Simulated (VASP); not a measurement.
# CsMgF3 (P4/mmm) in VASP: further runs

Runs on CsMgF3. Level: PBEsol. Tasks: single point.

All numbers are computed with VASP 6.6.1; they aren't measurements. Logs are shortened: lines on timing, memory, paths and dates and some standing lists are left out, and cuts for length are marked.

## (1) The cell of the first run

Symmetry: P4/mmm, No. 123, tetragonal system. Conventional cell: a = 4.619 Å, b = 4.619 Å, c = 3.603 Å, α = 90.00°, β = 90.00°, γ = 90.00°. Cs (site symmetry 4/mmm) has 12 F at 2.93 to 3.27 Å and 2 Cs at 3.60 Å and 8 Mg at 3.73 Å within 3.9 Å. Within 2.4 Å of Mg (site symmetry 4/mmm) lie 6 F at 1.80 to 2.31 Å. Within 3.1 Å of F (site symmetry mmm) lie 2 Mg at 2.31 Å and 4 Cs at 2.93 Å and 4 F at 2.93 Å. Within 2.4 Å of F (site symmetry 4/mmm) lie 2 Mg at 1.80 Å.

## (2) Single point, PBEsol

Input file INCAR:

```
PREC = Accurate
ENCUT = 520
EDIFF = 1E-6
ISMEAR = 0
SIGMA = 0.05
LREAL = F
LASPH = T
NELM = 60
ALGO = Normal
ISIF = 2
LWAVE = F
LCHARG = T
GGA = PS
LELF = T
LVHAR = T
NBANDS = 24
```

Input file KPOINTS:

```
regular mesh
0
Gamma
  6 6 6
```

Input file POSCAR:

```
CsMgF3
1.0
    4.6194798505      0.0000000000      0.0000000000
    0.0000000000      4.6194798505      0.0000000000
    0.0000000000      0.0000000000      3.6031942834
Cs Mg F
1 1 3
Direct
    0.0000000000      0.0000000000      0.0000000000
    0.5000000000      0.5000000000      0.5000000000
    0.0000000000      0.5000000000      0.5000000000
    0.5000000000      0.0000000000      0.5000000000
    0.5000000000      0.5000000000      0.0000000000
```

Potentials or basis: VASP PAW PBE potentials, release 64 (Cs_sv, Mg, F).

Command:

```
cat potpaw_PBE.64/Cs_sv/POTCAR potpaw_PBE.64/Mg/POTCAR potpaw_PBE.64/F/POTCAR > POTCAR
mpirun -np 1 vasp_std > vasp.out
```

OUTCAR:

```text
PREC = Accurate
   ENCUT = 520
   EDIFF = 1E-6
   ISMEAR = 0
   LREAL = F
   LASPH = T
   NELM = 60
   ISIF = 2
   GGA = PS

 ion  position               nearest neighbor table
   1  0.000  0.000  0.000-
   2  0.500  0.500  0.500-   5 1.80   5 1.80   3 2.31   4 2.31   4 2.31   3 2.31
   3  0.000  0.500  0.500-   2 2.31   2 2.31
   4  0.500  0.000  0.500-   2 2.31   2 2.31
   5  0.500  0.500  0.000-   2 1.80   2 1.80

  LATTYP: Found a simple tetragonal cell.
 ALAT       =     4.6194798505
 C/A-ratio  =     0.7800000000

  Lattice vectors:

 A1 = (   4.6194798505,   0.0000000000,   0.0000000000)
 A2 = (   0.0000000000,   4.6194798505,   0.0000000000)
 A3 = (   0.0000000000,   0.0000000000,   3.6031942834)

Analysis of symmetry for initial positions (statically):
=====================================================================
 Subroutine PRICEL returns:
 Original cell was already a primitive cell.

 Routine SETGRP: Setting up the symmetry group for a
 simple tetragonal supercell.

 Subroutine GETGRP returns: Found 16 space group operations
 (whereof 16 operations were pure point group operations)
 out of a pool of 16 trial point group operations.

The static configuration has the point symmetry D_4h.

Analysis of symmetry for dynamics (positions and initial velocities):
=====================================================================
 Subroutine PRICEL returns:
 Original cell was already a primitive cell.

 Routine SETGRP: Setting up the symmetry group for a
 simple tetragonal supercell.

 Subroutine GETGRP returns: Found 16 space group operations
 (whereof 16 operations were pure point group operations)
 out of a pool of 16 trial point group operations.

The dynamic configuration has the point symmetry D_4h.

 Subroutine INISYM returns: Found 16 space group operations
 (whereof 16 operations are pure point group operations),
 and found     1 'primitive' translations

----------------------------------------------------------------------------------------

                                     Primitive cell

  volume of cell :      76.8907

  direct lattice vectors                    reciprocal lattice vectors
     4.619479851  0.000000000  0.000000000     0.216474589  0.000000000  0.000000000
[... 86 lines left out ...]
   ISPIN  =      1    spin polarized calculation?
   LNONCOLLINEAR =      F non collinear calculations
   LSORBIT =      F    spin-orbit coupling
   LASPH  =      T    aspherical Exc in radial PAW
   ENCUT  =  520.0 eV  38.22 Ry    6.18 a.u.   8.59  8.59  6.70*2*pi/ulx,y,z
   NELM   =     60;   NELMIN=  2; NELMDL= -5     # of ELM steps
   EDIFF  = 0.1E-05   stopping-criterion for ELM
   LREAL  =      F    real-space projection
   EDIFFG = 0.1E-04   stopping-criterion for IOM
   NSW    =      0    number of steps for IOM
   IBRION =     -1    ionic relax: 0-MD 1-quasi-New 2-CG
   NFREE  =      0    steps in history (QN), initial steepest desc. (CG)
   ISIF   =      2    stress and relaxation
   ISYM   =      2    0-nonsym 1-usesym 2-fastsym
   POTIM  = 0.5000    time-step for ionic-motion
   TEBEG  =    0.0;   TEEND  =   0.0 temperature during run
   PSTRESS=    0.0 pullay stress
   NELECT =      32.0000    total number of electrons
   NUPDOWN=      -1.0000    fix difference up-down
   EMIN   =  10.00;   EMAX   =-10.00  energy-range for DOS
   EFERMI =   0.00;   METHOD = LEGACY
   ISMEAR =     0;   SIGMA  =   0.05  broadening in eV -4-tet -1-fermi 0-gaus
   EFERMI_NEDOS =   21; number of points for ismear=-14 and -15
   IALGO  =     38    algorithm
   IMIX   =      4    mixing-type and parameters
     AMIX     =   0.40;   BMIX     =  1.00
     AMIX_MAG =   1.60;   BMIX_MAG =  1.00
  volume/ion in A,a.u.               =      15.38       103.78
  Fermi-wavevector in a.u.,A,eV,Ry     =   1.222269  2.309754 20.326316  1.493942
  Thomas-Fermi vector in A             =   2.357422
   LORBIT       =      0    0 simple, 1 ext, 2 COOP (PROOUT), +10 PAW based schemes
   GGA     = PS    functional components
   LHFCALC =     F    Hartree Fock is set to
   AEXX    =    0.0000 exact exchange contribution
   IVDW    =     0    specifies the selected vdW correction
   LEPSILON=     F    determine dielectric tensor
   LRPA    =     F    only Hartree local field effects (RPA)
 non-spin polarized calculation
 Gauss-broadening in eV      SIGMA  =   0.05
  energy-cutoff  :      520.00
  volume of cell :       76.89
 maximum number of plane-waves:      2086
 NGX is ok and might be reduce to    36
   NGX = 17   NGY = 17   NGZ = 13

 number of electron      32.0000036 magnetization

 Free energy of the ion-electron system (eV)
  ---------------------------------------------------
  ext. energy  EPLUGINS =         0.00000000
  ---------------------------------------------------
  free energy    TOTEN  =       -23.94075712 eV

  energy without entropy =      -23.94075712  energy(sigma->0) =      -23.94075712

 E-fermi :  -0.6108     XC(G=0):  -9.8644

 val. band max:       -0.8743203047   @ k =   0.5000   0.5000   0.5000
 cond. band min:       5.2104530629   @ k =   0.0000   0.0000   0.0000
 fundamental gap:      6.0847733676
 Fermi energy:        -0.6107860632

 k-point     1 :       0.0000    0.0000    0.0000
  band No.  band energies     occupation
      1     -22.0416      2.00000
      2     -20.3709      2.00000
      3     -20.0670      2.00000
      4     -17.9635      2.00000
      5      -5.7867      2.00000
      6      -5.7867      2.00000
[... 637 lines left out ...]
     23      11.8169      0.00000
     24      12.2483      0.00000

 [... further k-points ...]
[... 5 lines left out ...]
  --------------------------------------------------------------------------------------
  -------------------------------------------------------------------------------------
  Total       -2.4964342     -2.4964342      7.1188929      0.0000000      0.0000000      0.0000000
  in kB      -52.0183849    -52.0183849    148.3369031      0.0000000      0.0000000      0.0000000
  external PRESSURE =      14.7667111 kB  Pullay stress =       0.0000000 kB

 VOLUME and BASIS-vectors are now :
 -----------------------------------------------------------------------------
  energy-cutoff  :      520.00
  volume of cell :       76.89
      direct lattice vectors                 reciprocal lattice vectors
     4.619479851  0.000000000  0.000000000     0.216474589  0.000000000  0.000000000
     0.000000000  4.619479851  0.000000000     0.000000000  0.216474589  0.000000000
     0.000000000  0.000000000  3.603194283     0.000000000  0.000000000  0.277531524

 POSITION                                       TOTAL-FORCE (eV/Angst)
 -----------------------------------------------------------------------------------
      0.00000      0.00000      0.00000         0.000000      0.000000      0.000000
      2.30974      2.30974      1.80160         0.000000      0.000000      0.000000
      0.00000      2.30974      1.80160         0.000000      0.000000      0.000000
      2.30974      0.00000      1.80160         0.000000      0.000000      0.000000
      2.30974      2.30974      0.00000         0.000000      0.000000      0.000000
 -----------------------------------------------------------------------------------
    total drift:                                0.000000      0.000000      0.000000

  FREE ENERGIE OF THE ION-ELECTRON SYSTEM (eV)
  ---------------------------------------------------
  free  energy   TOTEN  =       -23.9407571237 eV

  energy  without entropy=      -23.9407571237  energy(sigma->0) =      -23.94075712
```

OSZICAR:

```text
N       E                     dE             d eps       ncg     rms          rms(c)
DAV:   1     0.192438834320E+03    0.19244E+03   -0.17093E+04  1920   0.125E+03
DAV:   2    -0.156765479693E+02   -0.20812E+03   -0.19894E+03  2616   0.275E+02
DAV:   3    -0.261247472627E+02   -0.10448E+02   -0.10418E+02  2416   0.612E+01
DAV:   4    -0.261826597614E+02   -0.57912E-01   -0.57908E-01  2112   0.532E+00
DAV:   5    -0.261829828762E+02   -0.32311E-03   -0.32305E-03  2392   0.386E-01    0.846E+00
DAV:   6    -0.239618896729E+02    0.22211E+01   -0.67794E+00  2208   0.233E+01    0.290E+00
DAV:   7    -0.239629262642E+02   -0.10366E-02   -0.70976E-01  2008   0.461E+00    0.192E+00
DAV:   8    -0.239420743342E+02    0.20852E-01   -0.77180E-02  2296   0.258E+00    0.393E-01
DAV:   9    -0.239404425982E+02    0.16317E-02   -0.12817E-02  2376   0.849E-01    0.109E-01
DAV:  10    -0.239408011203E+02   -0.35852E-03   -0.16984E-03  2136   0.296E-01    0.525E-02
DAV:  11    -0.239407694483E+02    0.31672E-04   -0.61831E-05  2352   0.700E-02    0.306E-02
DAV:  12    -0.239407585044E+02    0.10944E-04   -0.11042E-04  2240   0.885E-02    0.100E-02
DAV:  13    -0.239407574310E+02    0.10735E-05   -0.11933E-05  2280   0.246E-02    0.271E-03
DAV:  14    -0.239407571237E+02    0.30728E-06   -0.91868E-07  1416   0.730E-03
   1 F= -.23940757E+02 E0= -.23940757E+02  d E =-.195698E-15
```

It took 29 s on 1 thread of Intel Xeon 8481C, shared host; peak memory 0.23 GiB.

What came out:

* Free energy: -23.9408 eV
* Pressure: 1.5 GPa
* Band gap on the k mesh: 6.08 eV (least direct gap 6.14 eV)

Caveat: the stress differs along the axes, from -5 to 15 GPa; the PAW data sets were made with another functional, which shifts forces and pressure a little; spin-orbit coupling is left out, which moves the levels of the heavy elements. A k mesh can miss the band edges.

## (3) Single point, PBEsol

Input file INCAR:

```
SYSTEM = CsMgF3
PREC = Accurate ; ENCUT = 520
EDIFF = 1E-6 ; ISMEAR = 0
SIGMA = 0.05 ; LREAL = .False.
LASPH = .True. ; NELM = 60
ALGO = Normal ; ISIF = 2
LWAVE = .False. ; LCHARG = .True.
GGA = PS ; LELF = .True.
LVHAR = .True. ; NBANDS = 24
```

Input file KPOINTS:

```
Automatic mesh
0
Gamma
  6 6 6
  0 0 0
```

POSCAR: that of step 2 with these lines changed.

```diff
@@ -2,5 +2,5 @@
 1.0
-    4.6194798505      0.0000000000      0.0000000000
-    0.0000000000      4.6194798505      0.0000000000
-    0.0000000000      0.0000000000      3.6031942834
+    4.1193344097      0.0000000000      0.0000000000
+    0.0000000000      4.1193344097      0.0000000000
+    0.0000000000      0.0000000000      4.5312678506
 Cs Mg F
```

Potentials or basis: VASP PAW PBE potentials, release 64 (Cs_sv, Mg, F).

Command:

```
cat potpaw_PBE.64/Cs_sv/POTCAR potpaw_PBE.64/Mg/POTCAR potpaw_PBE.64/F/POTCAR > POTCAR
mpirun -np 1 vasp_std > vasp.out
```

It took 32 s on 1 thread of Intel Xeon 8481C, shared host; peak memory 0.23 GiB.

The run converged. Its results:

```yaml
Free_energy: -24.5105 eV
Pressure: -2.8 GPa
Band_gap_on_the_k_mesh: 6.24 eV (least direct gap 6.36 eV)
```

Stress tensor (GPa, compression positive):
```
-1.59  0.00  0.00
 0.00 -1.59  0.00
 0.00  0.00 -5.35
```

Levels at points of the mesh, in eV from the valence-band top:
| k point | band 14 | band 15 | band 16 | band 17 | band 18 | band 19 |
| --- | --- | --- | --- | --- | --- | --- |
| (0.00, 0.00, 0.00) | -0.39 | -0.12 | -0.12 | 6.24 | 7.98 | 8.50 |
| (0.50, 0.00, 0.00) | -0.84 | -0.84 | -0.84 | 9.06 | 9.12 | 9.59 |
| (0.50, 0.50, 0.00) | -0.42 | 0.00 | 0.00 | 8.76 | 10.60 | 10.87 |
| (0.00, 0.00, 0.50) | -0.92 | -0.29 | -0.29 | 8.82 | 8.85 | 8.93 |
| (0.50, 0.00, 0.50) | -0.72 | -0.67 | -0.48 | 8.59 | 10.08 | 11.53 |
| (0.50, 0.50, 0.50) | -0.41 | 0.00 | 0.00 | 8.41 | 8.43 | 8.43 |

Caveat: the PAW data sets were made with another functional, which shifts forces and pressure a little; spin-orbit coupling is left out, which moves the levels of the heavy elements.

## (4) Single point, PBEsol

Input file INCAR:

```
SYSTEM = CsMgF3
PREC = Accurate
ENCUT = 520
EDIFF = 1E-7
ISMEAR = 0
SIGMA = 0.05
LREAL = .False.
LASPH = .True.
NELM = 80
ALGO = Normal
ISIF = 2
LWAVE = .False.
LCHARG = .False.
GGA = PS
NBANDS = 24
```

KPOINTS is that of step 3.

POSCAR: that of step 3 with these lines changed.

```diff
@@ -2,5 +2,5 @@
 1.0
-    4.1193344097      0.0000000000      0.0000000000
-    0.0000000000      4.1193344097      0.0000000000
-    0.0000000000      0.0000000000      4.5312678506
+    4.0015740929      0.0000000000      0.0000000000
+    0.0000000000      4.0015740929      0.0000000000
+    0.0000000000      0.0000000000      4.8018889114
 Cs Mg F
```

Command:

```
cat potpaw_PBE.64/Cs_sv/POTCAR potpaw_PBE.64/Mg/POTCAR potpaw_PBE.64/F/POTCAR > POTCAR
mpirun -np 1 vasp_std > vasp.out
```

Wall time 46 s (1 thread of Intel Xeon 8481C, shared host); peak memory 0.22 GiB.

Results (log left out):

- Free energy: -24.3575 eV
- Pressure: -1.1 GPa
- Band gap on the k mesh: 5.85 eV (least direct gap 6.13 eV)

Stress tensor (GPa, compression positive):
```
 1.37  0.00  0.00
 0.00  1.37  0.00
 0.00  0.00 -5.95
```

Levels at points of the mesh, in eV from the valence-band top:
```
           k point  band 13  band 14  band 15  band 16  band 17  band 18  band 19  band 20
(0.00, 0.00, 0.00)    -1.27    -0.88    -0.27    -0.27     5.85     7.44     8.43    10.33
(0.50, 0.00, 0.00)    -1.37    -1.27    -1.19    -1.12     8.72     8.79     9.46     9.73
(0.50, 0.50, 0.00)    -1.71    -0.75    -0.01    -0.01     8.47     9.97     9.97    10.47
(0.00, 0.00, 0.50)    -1.30    -1.30    -0.36    -0.36     8.06     8.34     8.54    11.08
(0.50, 0.00, 0.50)    -1.36    -1.31    -1.27    -0.90     8.06     9.67    10.77    11.54
(0.50, 0.50, 0.50)    -1.39    -0.75     0.00     0.00     7.98     7.98     8.03    11.40
```

Caveat: the stress differs along the axes, from -6 to 1 GPa; the PAW data sets were made with another functional, which shifts forces and pressure a little; spin-orbit coupling is left out, which moves the levels of the heavy elements. A k mesh can miss the band edges.

(Part 1 of 2 ends here.)
